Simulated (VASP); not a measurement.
# Ru9CO in VASP: single point with PBE

Aim: the single point of Ru9CO with PBE.

Everything below comes from runs of VASP 6.6.1. Logs are shortened: lines on timing, memory, paths and dates and some standing lists are left out, and cuts for length are marked.

### Step 1. The cell of the first run

The cell holds a slab with vacuum, 11 atoms: a = 4.711 Å, b = 4.711 Å, c = 24.447 Å, α = 90.00°, β = 90.00°, γ = 120.00°.

### Step 2. Single point, PBE

Input file INCAR:

```
PREC     = Accurate       # precision mode
ENCUT    = 520            # plane-wave cutoff, eV
EDIFF    = 1E-7           # SCF threshold, eV
ISMEAR   = 0              # smearing method
SIGMA    = 0.1            # smearing width, eV
LREAL    = F              # projectors in reciprocal space
LASPH    = T              # aspherical terms in the spheres
NELM     = 60             # most SCF steps
ALGO     = Normal         # electronic algorithm
ISIF     = 2              # what is computed and relaxed
LWAVE    = F              # write WAVECAR
LCHARG   = T              # write CHGCAR
LDIPOL   = T            
IDIPOL   = 3            
DIPOL    = 0.5 0.5 0.464
GGA      = PE             # functional
LELF     = T              # ELF
LVHAR    = T            
LVACPOTAV= T            
NBANDS   = 79             # bands
```

Input file KPOINTS:

```
Automatic mesh
0
Gamma
  6 6 1
```

Input file POSCAR:

```
Ru9CO
1.0
    4.7112216559      0.0000000000      0.0000000000
   -2.3556108280      4.0800376369      0.0000000000
    0.0000000000      0.0000000000     24.4467694965
Ru C O
9 1 1
Direct
    0.3333333333      0.3333333333      0.3476942016
    0.6666666667      0.0000000000      0.3476942016
    0.0000000000      0.6666666667      0.3476942016
    0.6666666667      0.6678791090      0.4328847249
   -0.0001329095      0.3345338544      0.4314033565
    0.3334662428      0.0013334305      0.4314033565
    0.3354283484      0.3428761438      0.5188841849
    0.6666666667      0.0044979744      0.5178991230
   -0.0020950150      0.6741144621      0.5188841849
    0.6666666667      0.6242453823      0.5798555479
    0.6666666667      0.6645064942      0.6276758324
```

Potentials or basis: VASP PAW PBE potentials, release 64 (Ru_pv, C, O).

Run with:

```bash
> cat potpaw_PBE.64/Ru_pv/POTCAR potpaw_PBE.64/C/POTCAR potpaw_PBE.64/O/POTCAR > POTCAR
> mpirun -np 1 vasp_std > vasp.out
```

OUTCAR:

```text
PREC = Accurate
   ENCUT = 520
   EDIFF = 1E-7
   ISMEAR = 0
   LREAL = F
   LASPH = T
   NELM = 60
   ISIF = 2
   GGA = PE

 ion  position               nearest neighbor table
   1  0.333  0.333  0.348-   6 2.58   5 2.58   4 2.61   2 2.72   3 2.72   3 2.72   2 2.72   3 2.72
                             2 2.72
   2  0.667  0.000  0.348-   5 2.58   6 2.58   4 2.60   1 2.72   3 2.72   3 2.72   1 2.72   1 2.72
                             3 2.72
   3  0.000  0.667  0.348-   5 2.58   6 2.58   4 2.61   2 2.72   1 2.72   2 2.72   1 2.72   1 2.72
                             2 2.72
   4  0.667  0.668  0.433-   2 2.60   9 2.61   7 2.61   3 2.61   1 2.61   8 2.61   5 2.72   6 2.72
                             6 2.72   5 2.72   6 2.72   5 2.72
   5  1.000  0.335  0.431-   3 2.58   2 2.58   1 2.58   8 2.63   7 2.65   9 2.67   6 2.72   4 2.72
                             4 2.72   6 2.72   6 2.72   4 2.72
   6  0.333  0.001  0.431-   1 2.58   2 2.58   3 2.58   8 2.63   9 2.65   7 2.67   5 2.72   4 2.72
                             4 2.72   5 2.72   5 2.72   4 2.72
   7  0.335  0.343  0.519-  10 2.08   4 2.61   5 2.65   6 2.67   8 2.70   9 2.70   9 2.73   9 2.73
                             8 2.73   8 2.73
   8  0.667  0.004  0.518-  10 2.35   4 2.61   5 2.63   6 2.63   9 2.70   7 2.70   7 2.73   9 2.73
                             7 2.73   9 2.73
   9  0.998  0.674  0.519-  10 2.08   4 2.61   6 2.65   5 2.67   8 2.70   7 2.70   7 2.73   7 2.73
                             8 2.73   8 2.73
  10  0.667  0.624  0.580-  11 1.18   9 2.08   7 2.08   8 2.35
  11  0.667  0.665  0.628-  10 1.18

  LATTYP: Found a hexagonal cell.
 ALAT       =     4.7112216559
 C/A-ratio  =     5.1890510110

  Lattice vectors:

 A1 = (   4.7112216559,   0.0000000000,   0.0000000000)
 A2 = (  -2.3556108280,   4.0800376369,   0.0000000000)
 A3 = (   0.0000000000,   0.0000000000,  24.4467694965)

Analysis of symmetry for initial positions (statically):
=====================================================================
 Subroutine PRICEL returns:
 Original cell was already a primitive cell.

 Routine SETGRP: Setting up the symmetry group for a
 hexagonal supercell.

 Subroutine GETGRP returns: Found  2 space group operations
 (whereof  1 operations were pure point group operations)
 out of a pool of 24 trial point group operations.

The static configuration has the point symmetry C_1 .
 The point group associated with its full space group is C_1h.

Analysis of symmetry for dynamics (positions and initial velocities):
=====================================================================
 Subroutine PRICEL returns:
 Original cell was already a primitive cell.

 Routine SETGRP: Setting up the symmetry group for a
 hexagonal supercell.

 Subroutine GETGRP returns: Found  2 space group operations
 (whereof  1 operations were pure point group operations)
 out of a pool of 24 trial point group operations.

The dynamic configuration has the point symmetry C_1 .
 The point group associated with its full space group is C_1h.

 Subroutine INISYM returns: Found  2 space group operations
 (whereof  1 operations are pure point group operations),
 and found     1 'primitive' translations

----------------------------------------------------------------------------------------

                                     Primitive cell

  volume of cell :     469.9149

  direct lattice vectors                    reciprocal lattice vectors
     4.711221656  0.000000000  0.000000000     0.212259170  0.122547889  0.000000000
    -2.355610828  4.080037637  0.000000000     0.000000000  0.245095778  0.000000000
     0.000000000  0.000000000 24.446769496     0.000000000  0.000000000  0.040905200

  length of vectors
     4.711221656  4.711221656 24.446769496     0.245095778  0.245095778  0.040905200

  position of ions in fractional coordinates (direct lattice)
     0.333333333  0.333333333  0.347694202
     0.666666667  0.000000000  0.347694202
     0.000000000  0.666666667  0.347694202
     0.666666667  0.667879109  0.432884725
     0.999867090  0.334533854  0.431403356
     0.333466243  0.001333430  0.431403356
     0.335428348  0.342876144  0.518884185
     0.666666667  0.004497974  0.517899123
     0.997904985  0.674114462  0.518884185
     0.666666667  0.624245382  0.579855548
     0.666666667  0.664506494  0.627675832

  ion indices of the primitive-cell ions
   primitive index   ion index
[... 32 lines left out ...]

 Subroutine IBZKPT returns following result:
 ===========================================

 Found     13 irreducible k-points:

 Following reciprocal coordinates:
            Coordinates               Weight
  0.000000  0.000000  0.000000      1.000000
  0.166667 -0.000000  0.000000      2.000000
  0.000000  0.166667  0.000000      4.000000
  0.333333 -0.000000  0.000000      2.000000
  0.000000  0.333333  0.000000      4.000000
  0.500000 -0.000000  0.000000      1.000000
  0.000000  0.500000  0.000000      2.000000
  0.166667  0.166667  0.000000      4.000000
 -0.166667  0.333333  0.000000      2.000000
  0.333333  0.166667  0.000000      4.000000
 -0.166667  0.500000  0.000000      4.000000
  0.500000  0.333333  0.000000      4.000000
  0.333333  0.333333  0.000000      2.000000
   k-points           NKPTS =     13   k-points in BZ     NKDIM =     13   number of bands    NBANDS=     79
   number of dos      NEDOS =    301   number of ions     NIONS =     11
   total plane-waves  NPLWV = 248832
   dimension x,y,z NGX =    36 NGY =   36 NGZ =  192
   dimension x,y,z NGXF=    72 NGYF=   72 NGZF=  384
   ions per type =               9   1   1
   NGX,Y,Z   is equivalent  to a cutoff of  12.70, 12.70, 13.06 a.u.
   NGXF,Y,Z  is equivalent  to a cutoff of  25.41, 25.41, 26.11 a.u.
 SYSTEM =  unknown system
   PREC   = accura    normal or accurate (medium, high low for compatibility)
   ISTART =      0    job   : 0-new  1-cont  2-samecut
   ICHARG =      2    charge: 1-file 2-atom 10-const
   ISPIN  =      1    spin polarized calculation?
   LNONCOLLINEAR =      F non collinear calculations
   LSORBIT =      F    spin-orbit coupling
   LASPH  =      T    aspherical Exc in radial PAW
   ENCUT  =  520.0 eV  38.22 Ry    6.18 a.u.   8.76  8.76 45.45*2*pi/ulx,y,z
   NELM   =     60;   NELMIN=  2; NELMDL= -5     # of ELM steps
   EDIFF  = 0.1E-06   stopping-criterion for ELM
   LREAL  =      F    real-space projection
   EDIFFG = 0.1E-05   stopping-criterion for IOM
   NSW    =      0    number of steps for IOM
   IBRION =     -1    ionic relax: 0-MD 1-quasi-New 2-CG
   NFREE  =      0    steps in history (QN), initial steepest desc. (CG)
   ISIF   =      2    stress and relaxation
   ISYM   =      2    0-nonsym 1-usesym 2-fastsym
   POTIM  = 0.5000    time-step for ionic-motion
   TEBEG  =    0.0;   TEEND  =   0.0 temperature during run
   PSTRESS=    0.0 pullay stress
   NELECT =     136.0000    total number of electrons
   NUPDOWN=      -1.0000    fix difference up-down
   EMIN   =  10.00;   EMAX   =-10.00  energy-range for DOS
   EFERMI =   0.00;   METHOD = LEGACY
   ISMEAR =     0;   SIGMA  =   0.10  broadening in eV -4-tet -1-fermi 0-gaus
   EFERMI_NEDOS =   21; number of points for ismear=-14 and -15
   IALGO  =     38    algorithm
   IMIX   =      4    mixing-type and parameters
     AMIX     =   0.40;   BMIX     =  1.00
     AMIX_MAG =   1.60;   BMIX_MAG =  1.00
  volume/ion in A,a.u.               =      42.72       288.29
  Fermi-wavevector in a.u.,A,eV,Ry     =   1.082883  2.046352 15.954666  1.172635
  Thomas-Fermi vector in A             =   2.218935
   LORBIT       =      0    0 simple, 1 ext, 2 COOP (PROOUT), +10 PAW based schemes
   GGA     = PE    functional components
   LHFCALC =     F    Hartree Fock is set to
   AEXX    =    0.0000 exact exchange contribution
   IVDW    =     0    specifies the selected vdW correction
   LEPSILON=     F    determine dielectric tensor
   LRPA    =     F    only Hartree local field effects (RPA)
 non-spin polarized calculation
 Gauss-broadening in eV      SIGMA  =   0.10
  energy-cutoff  :      520.00
  volume of cell :      469.91
 maximum number of plane-waves:     12692
 NGX is ok and might be reduce to    36
   NGX = 17   NGY = 17   NGZ = 91

 dipolmoment           0.000000      0.000000     -0.018434 electrons x Angstroem

 number of electron     136.0000004 magnetization

 dipolmoment           0.000000      0.000000      0.138770 electrons x Angstroem

 Free energy of the ion-electron system (eV)
  ---------------------------------------------------
  ext. energy  EPLUGINS =         0.00000000
  ---------------------------------------------------
  free energy    TOTEN  =       -93.40810768 eV

  energy without entropy =      -93.35737065  energy(sigma->0) =      -93.38273916

 E-fermi :  -0.4506     XC(G=0):  -4.8803

 val. band max:       -0.4637255753   @ k =   0.0000   0.3333   0.0000
 cond. band min:      -0.4494437315   @ k =   0.3333   0.3333   0.0000
 fundamental gap:      0.0142818438
 Fermi energy:        -0.4506232464

 k-point     1 :       0.0000    0.0000    0.0000
  band No.  band energies     occupation
      1     -44.1044      2.00000
      2     -44.0258      2.00000
      3     -44.0163      2.00000
      4     -43.9189      2.00000
      5     -43.9175      2.00000
      6     -43.9084      2.00000
[... 1055 lines left out ...]
     78       0.4975      0.00000
     79       0.5204      0.00000

------------------------ aborting loop because EDIFF is reached ----------------------------------------

  FORCE on cell =-STRESS in cart. coord.  units (eV):
  Direction    XX          YY          ZZ          XY          YZ          ZX
  --------------------------------------------------------------------------------------
  -------------------------------------------------------------------------------------
  Total       -6.0865390     -5.8244182      0.7642809     -0.2270033      0.0926516     -0.0534949
  in kB      -20.7520883    -19.8583860      2.6058199     -0.7739688      0.3158960     -0.1823912
  external PRESSURE =     -12.6682181 kB  Pullay stress =       0.0000000 kB

 VOLUME and BASIS-vectors are now :
 -----------------------------------------------------------------------------
  energy-cutoff  :      520.00
  volume of cell :      469.91
      direct lattice vectors                 reciprocal lattice vectors
     4.711221656  0.000000000  0.000000000     0.212259170  0.122547889  0.000000000
    -2.355610828  4.080037637  0.000000000     0.000000000  0.245095778  0.000000000
     0.000000000  0.000000000 24.446769496     0.000000000  0.000000000  0.040905200

 POSITION                                       TOTAL-FORCE (eV/Angst)
 -----------------------------------------------------------------------------------
      0.78520      1.36001      8.50000        -0.130089     -0.037252      0.008964
      3.14081      0.00000      8.50000         0.033708     -0.058383     -0.063202
     -1.57041      2.72003      8.50000         0.097306      0.094034      0.008964
      1.56755      2.72497     10.58263        -0.000092      0.000160      0.012409
      3.92256      1.36491     10.54642         0.002699      0.008972      0.007822
      1.56789      0.00544     10.54642        -0.009119      0.002148      0.007822
      0.77259      1.39895     12.68504         0.000421     -0.013384      0.003659
      3.13022      0.01835     12.66096        -0.002841      0.004921     -0.003050
      3.11340      2.75041     12.68504         0.011380     -0.007057      0.003659
      1.67034      2.54694     14.17559         0.047196     -0.081746     -0.629191
      1.57550      2.71121     15.34465        -0.050569      0.087587      0.642145
 -----------------------------------------------------------------------------------
    total drift:                                0.000301     -0.000523     -0.000028

  FREE ENERGIE OF THE ION-ELECTRON SYSTEM (eV)
  ---------------------------------------------------
  free  energy   TOTEN  =       -93.4081076784 eV

  energy  without entropy=      -93.3573706450  energy(sigma->0) =      -93.38273916

 vacuum level on the upper side and lower side of the slab         5.904         4.597
```

It took 33 min on 1 thread of AMD EPYC 7R43 (Zen 3), shared host; peak memory 0.7 GiB.

What came out:

- Free energy: -93.4081 eV
- Largest force: 0.650 eV/Å
- Band gap on the k mesh: zero (bands 68 and 69 overlap by 0.36 eV)

Forces on the atoms (eV/Å):
```
Ru  -0.130 -0.037  0.009
Ru   0.034 -0.058 -0.063
Ru   0.097  0.094  0.009
Ru   0.000  0.000  0.012
Ru   0.003  0.009  0.008
Ru  -0.009  0.002  0.008
Ru   0.000 -0.013  0.004
Ru  -0.003  0.005 -0.003
Ru   0.011 -0.007  0.004
C    0.047 -0.082 -0.629
O   -0.051  0.088  0.642
```

Levels at points of the mesh, in eV from the Fermi level:
| k point | band 65 | band 66 | band 67 | band 68 | band 69 | band 70 | band 71 | band 72 |
| --- | --- | --- | --- | --- | --- | --- | --- | --- |
| (0.00, 0.00, 0.00) | -0.96 | -0.80 | -0.70 | -0.09 | 0.25 | 0.46 | 0.48 | 0.54 |
| (0.50, 0.00, 0.00) | -0.42 | -0.33 | -0.04 | 0.29 | 0.36 | 0.40 | 0.44 | 0.56 |
| (0.00, 0.50, 0.00) | -0.49 | -0.22 | -0.02 | 0.23 | 0.33 | 0.36 | 0.41 | 0.59 |
